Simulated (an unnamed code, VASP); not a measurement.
**MnS (Browneite) in two plane-wave programs**

Aim: how closely do two programs agree when they are given the same cell, functional and k mesh?

Main program and level: unnamed code; plane waves, with VASP 6.6.1 beside it; single point at PBE, DFT+U.

## Step 1: Set-up

The structure is cubic, space group F-43m (No. 216). The conventional cell has a = 5.600 Å, b = 5.600 Å, c = 5.600 Å, α = 90.00°, β = 90.00°, γ = 90.00°. Nearest to Mn lie 4 S at 2.42 Å. S has 4 Mn at 2.42 Å nearest. Farther neighbours and most contacts between anions are not listed.

## Step 2: VASP: single point, PBE, DFT+U

A single point gives forces, pressure and levels at one fixed geometry, so differences don't come from the geometry; what else differs is listed under the comparison.

Lines of VASP's logs that name or quote its potential files are left out.

Contents of INCAR:

```
SYSTEM = MnS
PREC = Accurate
ENCUT = 350
EDIFF = 1E-06
NELM = 150
ISMEAR = -1
SIGMA = 0.02
LREAL = .FALSE.
ALGO = Normal
GGA = PE
NBANDS = 27
ISPIN = 2
MAGMOM = 4.5 -4.5 0 0
LDAU = .TRUE.
LDAUTYPE = 2
LDAUL = 2 -1
LDAUU = 4 0
LDAUJ = 0 0
LDAUPRINT = 1
LASPH = .TRUE.
LMAXMIX = 4
LORBIT = 11
LWAVE = .FALSE.
LCHARG = .TRUE.
KPAR = 4
AMIX = 0.2
BMIX = 1E-04
AMIX_MAG = 0.8
BMIX_MAG = 1E-04
```

Contents of POSCAR:

```
MnS
1.0
    0.0000000000      2.8000000000      2.8000000000
    2.8000000000      0.0000000000      2.8000000000
    5.6000000000      5.6000000000      0.0000000000
Mn S
2 2
Direct
    0.0000000000      0.0000000000      0.0000000000
    0.0000000000      0.0000000000      0.5000000000
    0.2500000000      0.2500000000      0.1250000000
    0.2500000000      0.2500000000      0.6250000000
```

Contents of KPOINTS:

```
Automatic mesh
0
Gamma
10 10 5
0 0 0
```

PAW data sets: Mn_pv and S (PBE family, release 64).

Run with:

```console
mpirun -np 4 vasp_std
```

Numbers of over 12 decimals in the logs are rounded to 6 here.

What it wrote:

```text
[banner, memory and clock lines left out]
running    4 mpi-ranks, on    1 nodes
 distrk:  each k-point on    1 cores,    4 groups
 distr:  one band on    1 cores,    1 groups

 POSCAR found type information on POSCAR MnS
 POSCAR found :  2 types and       4 ions
 LDA part: xc-table for (Slater+PW92), standard interpolation
|                                                                             |
|           W    W    AA    RRRRR   N    N  II  N    N   GGGG   !!!           |
|           W    W   A  A   R    R  NN   N  II  NN   N  G    G  !!!           |
|           W    W  A    A  R    R  N N  N  II  N N  N  G       !!!           |
|           W WW W  AAAAAA  RRRRR   N  N N  II  N  N N  G  GGG   !            |
|           WW  WW  A    A  R   R   N   NN  II  N   NN  G    G                |
|           W    W  A    A  R    R  N    N  II  N    N   GGGG   !!!           |
|                                                                             |
|     Your reciprocal lattice and k-lattice belong to different lattice       |
|     classes:                                                                |
|                                                                             |
|        The reciprocal lattice is rhombohedral (trigonal),                   |
|        whereas your k-lattice is body-centered cubic.                       |
|                                                                             |
|     Results are often still useful ...                                      |
|                                                                             |

 POSCAR, INCAR and KPOINTS ok, starting setup
 FFT: planning ... GRIDC
 FFT: planning ... GRID_SOFT
 FFT: planning ... GRID
 WAVECAR not read
 entering main loop
       N       E                     dE             d eps       ncg     rms          rms(c)
DAV:   1     0.299799923772E+03    0.29980E+03   -0.17573E+04  7256   0.109E+03
DAV:   2    -0.263826618163E+01   -0.30244E+03   -0.29261E+03  6463   0.339E+02
DAV:   3    -0.250876758567E+02   -0.22449E+02   -0.22237E+02  7338   0.975E+01
DAV:   4    -0.256300668636E+02   -0.54239E+00   -0.54136E+00  7369   0.156E+01
DAV:   5    -0.256400362994E+02   -0.99694E-02   -0.99677E-02  7705   0.235E+00    0.144E+01
DAV:   6    -0.260636158403E+02   -0.42358E+00   -0.67451E+00  7157   0.250E+01    0.137E+01
DAV:   7    -0.260198568455E+02    0.43759E-01   -0.25204E+00  8418   0.145E+01    0.121E+01
DAV:   8    -0.260072278082E+02    0.12629E-01   -0.64138E-01  6696   0.492E+00    0.742E+00
DAV:   9    -0.260040261431E+02    0.32017E-02   -0.28682E-02  7907   0.240E+00    0.462E+00
DAV:  10    -0.260055279300E+02   -0.15018E-02   -0.34694E-02  6845   0.155E+00    0.775E-01
DAV:  11    -0.260042087789E+02    0.13192E-02   -0.53332E-03  8417   0.680E-01    0.264E-01
DAV:  12    -0.260042280855E+02   -0.19307E-04   -0.28426E-03  6834   0.540E-01    0.236E-01
DAV:  13    -0.260042757747E+02   -0.47689E-04   -0.20245E-04  7770   0.145E-01    0.180E-01
DAV:  14    -0.260043097877E+02   -0.34013E-04   -0.12958E-04  7140   0.161E-01    0.362E-02
DAV:  15    -0.260043142676E+02   -0.44799E-05   -0.46695E-05  7798   0.479E-02    0.171E-02
DAV:  16    -0.260043131895E+02    0.10780E-05   -0.55987E-06  7685   0.201E-02    0.737E-03
DAV:  17    -0.260043133568E+02   -0.16726E-06   -0.60245E-07  3528   0.441E-03
   1 F= -.26004313E+02 E0= -.26004313E+02  d E =-.650759E-14  mag=    -0.0000
```

Parts of OUTCAR (step 2):

```text
ion  position               nearest neighbor table
   1  0.000  0.000  0.000-   3 2.42   4 2.42   3 2.42   3 2.42
   2  0.000  0.000  0.500-   3 2.42   4 2.42   4 2.42   4 2.42
   3  0.250  0.250  0.125-   1 2.42   1 2.42   1 2.42   2 2.42
   4  0.250  0.250  0.625-   2 2.42   2 2.42   1 2.42   2 2.42

  LATTYP: Found a trigonal (rhomboedric) cell.
 ALAT       =     6.8585712798
 COS(alpha) =     0.8333333333

 Subroutine GETGRP returns: Found  6 space group operations
 (whereof  6 operations were pure point group operations)

The static configuration has the point symmetry C_3v.

 Found     58 irreducible k-points:

   k-points           NKPTS =     58   k-points in BZ     NKDIM =     58   number of bands    NBANDS=     27

   dimension x,y,z NGX =    24 NGY =   24 NGZ =   48
   dimension x,y,z NGXF=    48 NGYF=   48 NGZF=   96

   ENCUT  =  350.0 eV  25.72 Ry    5.07 a.u.   6.04  6.04 12.08*2*pi/ulx,y,z

   NELECT =      38.0000    total number of electrons

 k-points in reciprocal lattice and weights: Automatic mesh
   0.00000000  0.00000000  0.00000000       0.002
   0.10000000  0.00000000  0.00000000       0.012
   0.20000000  0.00000000  0.00000000       0.012
   0.30000000  0.00000000  0.00000000       0.012
   0.40000000  0.00000000  0.00000000       0.012
   0.50000000  0.00000000  0.00000000       0.006
   0.10000000  0.10000000  0.00000000       0.012
   0.20000000  0.10000000  0.00000000       0.024
   0.30000000  0.10000000  0.00000000       0.024
[...]
-0.10000000  0.00000000  0.40000000       0.012
   0.50000000  0.40000000  0.40000000       0.024

atom =   1  type =  1  l = 2

 onsite density matrix

spin component  1

  0.9346  0.0015  0.0004  0.0015  0.0000
  0.0015  0.9346  0.0002 -0.0015 -0.0004
  0.0004  0.0002  0.9312  0.0002 -0.0000
  0.0015 -0.0015  0.0002  0.9346  0.0004
  0.0000 -0.0004 -0.0000  0.0004  0.9312

spin component  2

  0.0662 -0.0028 -0.0009 -0.0028  0.0000
 -0.0028  0.0662 -0.0005  0.0028  0.0008
 -0.0009 -0.0005  0.0200 -0.0005  0.0000
 -0.0028  0.0028 -0.0005  0.0662 -0.0008
  0.0000  0.0008  0.0000 -0.0008  0.0200

 occupancies and eigenvectors

  o =  0.0200  v =  0.0000  0.0000  0.0000  0.0000  0.0000 -0.0110 -0.0207 -0.5313  0.0097  0.8468      0.0000  0.0000  0.0000  0.0000  0.0000  0.0000  0.0000  0.0000  0.0000  0.0000
  o =  0.0200  v =  0.0000  0.0000  0.0000  0.0000  0.0000 -0.0176  0.0008 -0.8468 -0.0183 -0.5313      0.0000  0.0000  0.0000  0.0000  0.0000  0.0000  0.0000  0.0000  0.0000  0.0000
[...]
-0.0000  0.0008  0.0000 -0.0008  0.0200

spin component  2

  0.9346  0.0015  0.0004  0.0015  0.0000
  0.0015  0.9346  0.0002 -0.0015 -0.0004
  0.0004  0.0002  0.9312  0.0002  0.0000
  0.0015 -0.0015  0.0002  0.9346  0.0004
  0.0000 -0.0004  0.0000  0.0004  0.9312

 occupancies and eigenvectors

  o =  0.0200  v = -0.0011 -0.0185 -0.0524  0.0174  0.9983  0.0000  0.0000  0.0000  0.0000  0.0000      0.0000  0.0000  0.0000  0.0000  0.0000  0.0000  0.0000  0.0000  0.0000  0.0000
  o =  0.0200  v =  0.0207  0.0094  0.9983  0.0113  0.0524  0.0000  0.0000  0.0000  0.0000  0.0000      0.0000  0.0000  0.0000  0.0000  0.0000  0.0000  0.0000  0.0000  0.0000  0.0000
  o =  0.0635  v = -0.7726 -0.1581  0.0240 -0.6144  0.0082  0.0000  0.0000  0.0000  0.0000  0.0000      0.0000  0.0000  0.0000  0.0000  0.0000  0.0000  0.0000  0.0000  0.0000  0.0000
  o =  0.0635  v = -0.2634 -0.8008  0.0082  0.5373 -0.0240  0.0000  0.0000  0.0000  0.0000  0.0000      0.0000  0.0000  0.0000  0.0000  0.0000  0.0000  0.0000  0.0000  0.0000  0.0000
  o =  0.0718  v = -0.5774  0.5774 -0.0000  0.5774  0.0000  0.0000  0.0000  0.0000  0.0000  0.0000      0.0000  0.0000  0.0000  0.0000  0.0000  0.0000  0.0000  0.0000  0.0000  0.0000
  o =  0.9312  v =  0.0000  0.0000  0.0000  0.0000  0.0000 -0.0862 -0.0483  0.9920 -0.0379 -0.0689      0.0000  0.0000  0.0000  0.0000  0.0000  0.0000  0.0000  0.0000  0.0000  0.0000
  o =  0.9312  v =  0.0000  0.0000  0.0000  0.0000  0.0000 -0.0060  0.0716  0.0689 -0.0776  0.9920      0.0000  0.0000  0.0000  0.0000  0.0000  0.0000  0.0000  0.0000  0.0000  0.0000
  o =  0.9315  v =  0.0000  0.0000  0.0000  0.0000  0.0000  0.5774 -0.5774 -0.0000 -0.5774  0.0000      0.0000  0.0000  0.0000  0.0000  0.0000  0.0000  0.0000  0.0000  0.0000  0.0000
  o =  0.9362  v =  0.0000  0.0000  0.0000  0.0000  0.0000  0.0963  0.7463  0.0125 -0.6500 -0.1050      0.0000  0.0000  0.0000  0.0000  0.0000  0.0000  0.0000  0.0000  0.0000  0.0000
  o =  0.9362  v =  0.0000  0.0000  0.0000  0.0000  0.0000  0.8062  0.3197  0.1050  0.4865  0.0125      0.0000  0.0000  0.0000  0.0000  0.0000  0.0000  0.0000  0.0000  0.0000  0.0000

 average (electrostatic) potential at core
       1 -70.6860       2 -70.6860       3 -86.9730       4 -86.9730

 E-fermi :   4.2320

 spin component 1
 k-point     1 :       0.0000    0.0000    0.0000
  band No.  band energies     occupation
    ...
     15       1.7162      1.00000
     16       1.7162      1.00000
     17       2.9508      1.00000
     18       3.6564      1.00000
     19       3.6564      1.00000
     20       5.9304      0.00000
     21       7.0726      0.00000
     22       7.0726      0.00000
     23       7.5888      0.00000
     24       8.4322      0.00000
    ...

 k-point     2 :       0.1000    0.0000    0.0000
  band No.  band energies     occupation
    ...
     15       1.5215      1.00000
     16       1.6947      1.00000
     17       2.8286      1.00000
     18       3.2620      1.00000
     19       3.5436      1.00000
     20       6.3881      0.00000
     21       6.9951      0.00000
     22       7.0657      0.00000
     23       7.6069      0.00000
     24       8.3401      0.00000
    ...

 k-point     3 :       0.2000    0.0000    0.0000
  band No.  band energies     occupation
    ...
     15       1.0868      1.00000
     16       1.6313      1.00000
     17       2.2125      1.00000
     18       2.8985      1.00000
     19       3.2695      1.00000
     20       6.7067      0.00000
     21       7.0645      0.00000
     22       7.2366      0.00000
     23       7.4087      0.00000
     24       8.1087      0.00000
    ...

 k-point     4 :       0.3000    0.0000    0.0000
  band No.  band energies     occupation
    ...
     15       0.5916      1.00000
     16       1.5329      1.00000
     17       1.5752      1.00000
     18       2.7042      1.00000
     19       2.9647      1.00000
     20       6.3889      0.00000
     21       7.0341      0.00000
     22       7.1102      0.00000
     23       7.6550      0.00000
     24       7.9583      0.00000
    ...

 k-point     5 :       0.4000    0.0000    0.0000
  band No.  band energies     occupation
    ...
     15       0.4037      1.00000
     16       1.4273      1.00000
     17       1.4453      1.00000
     18       2.5744      1.00000
     19       2.7423      1.00000
     20       6.0743      0.00000
     21       6.8173      0.00000
     22       7.2242      0.00000
     23       7.2774      0.00000
     24       7.8308      0.00000
    ...

 k-point     6 :       0.5000    0.0000    0.0000
  band No.  band energies     occupation
    ...
     15       0.4326      1.00000
     16       1.3777      1.00000
     17       1.5138      1.00000
     18       2.5361      1.00000
     19       2.6631      1.00000
     20       5.9467      0.00000
     21       6.6923      0.00000
     22       7.1307      0.00000
     23       7.3273      0.00000
     24       7.6728      0.00000
    ...

  Total        1.8871768      1.8871768      1.8871768     -0.3475649      0.3475649      0.3475649
  in kB       34.4341282     34.4341282     34.4341282     -6.3417981      6.3417981      6.3417981
  external PRESSURE =      34.4341282 kB  Pullay stress =       0.0000000 kB

  energy-cutoff  :      350.00
  volume of cell :       87.81
      direct lattice vectors                 reciprocal lattice vectors
     0.000000000  2.800000000  2.800000000    -0.178571429  0.178571429  0.178571429
     2.800000000  0.000000000  2.800000000     0.178571429 -0.178571429  0.178571429
     5.600000000  5.600000000  0.000000000     0.089285714  0.089285714 -0.089285714

 POSITION                                       TOTAL-FORCE (eV/Angst)
 -----------------------------------------------------------------------------------
      0.00000      0.00000      0.00000        -0.069236     -0.069236      0.069236
      2.80000      2.80000      0.00000        -0.069236     -0.069236      0.069236
      1.40000      1.40000      1.40000         0.069236      0.069236     -0.069236
      4.20000      4.20000      1.40000         0.069236      0.069236     -0.069236
 -----------------------------------------------------------------------------------
    total drift:                                0.000070      0.000070     -0.000080

  FREE ENERGIE OF THE ION-ELECTRON SYSTEM (eV)
  ---------------------------------------------------
  free  energy   TOTEN  =       -26.0043133568 eV

  energy  without entropy=      -26.0043133568  energy(sigma->0) =      -26.00431336

 total charge
# of ion       s       p       d       tot
------------------------------------------
    1        0.263   6.214   4.886  11.364
    2        0.263   6.214   4.886  11.364
    3        1.312   2.483   0.000   3.794
    4        1.312   2.483   0.000   3.794
--------------------------------------------------
tot          3.150  17.393   9.773  30.316

 magnetization (x)
# of ion       s       p       d       tot
------------------------------------------
    1        0.037   0.049   4.418   4.504
    2       -0.037  -0.049  -4.418  -4.504
    3        0.003   0.008   0.000   0.011
    4       -0.003  -0.008   0.000  -0.011
--------------------------------------------------
tot          0.000   0.000   0.000   0.000

[... 1 further part left out ...]
```

The magnetic state follows from one typed start and may not be the lowest.

(Part 1 of 2 ends here.)

[Lines on the potential files, build, host, timing and source positions are cut from VASP's logs without a mark.]

[Logs are printed without paths, hosts, clocks, repeated set-up lines and the standing remarks that a program may print on its own settings, such as how far it seeks lower states.]

[Hosts, paths, dates, database ids (printed as entryN), source tags and the programs' standing remarks are cut or masked in the printed files.]
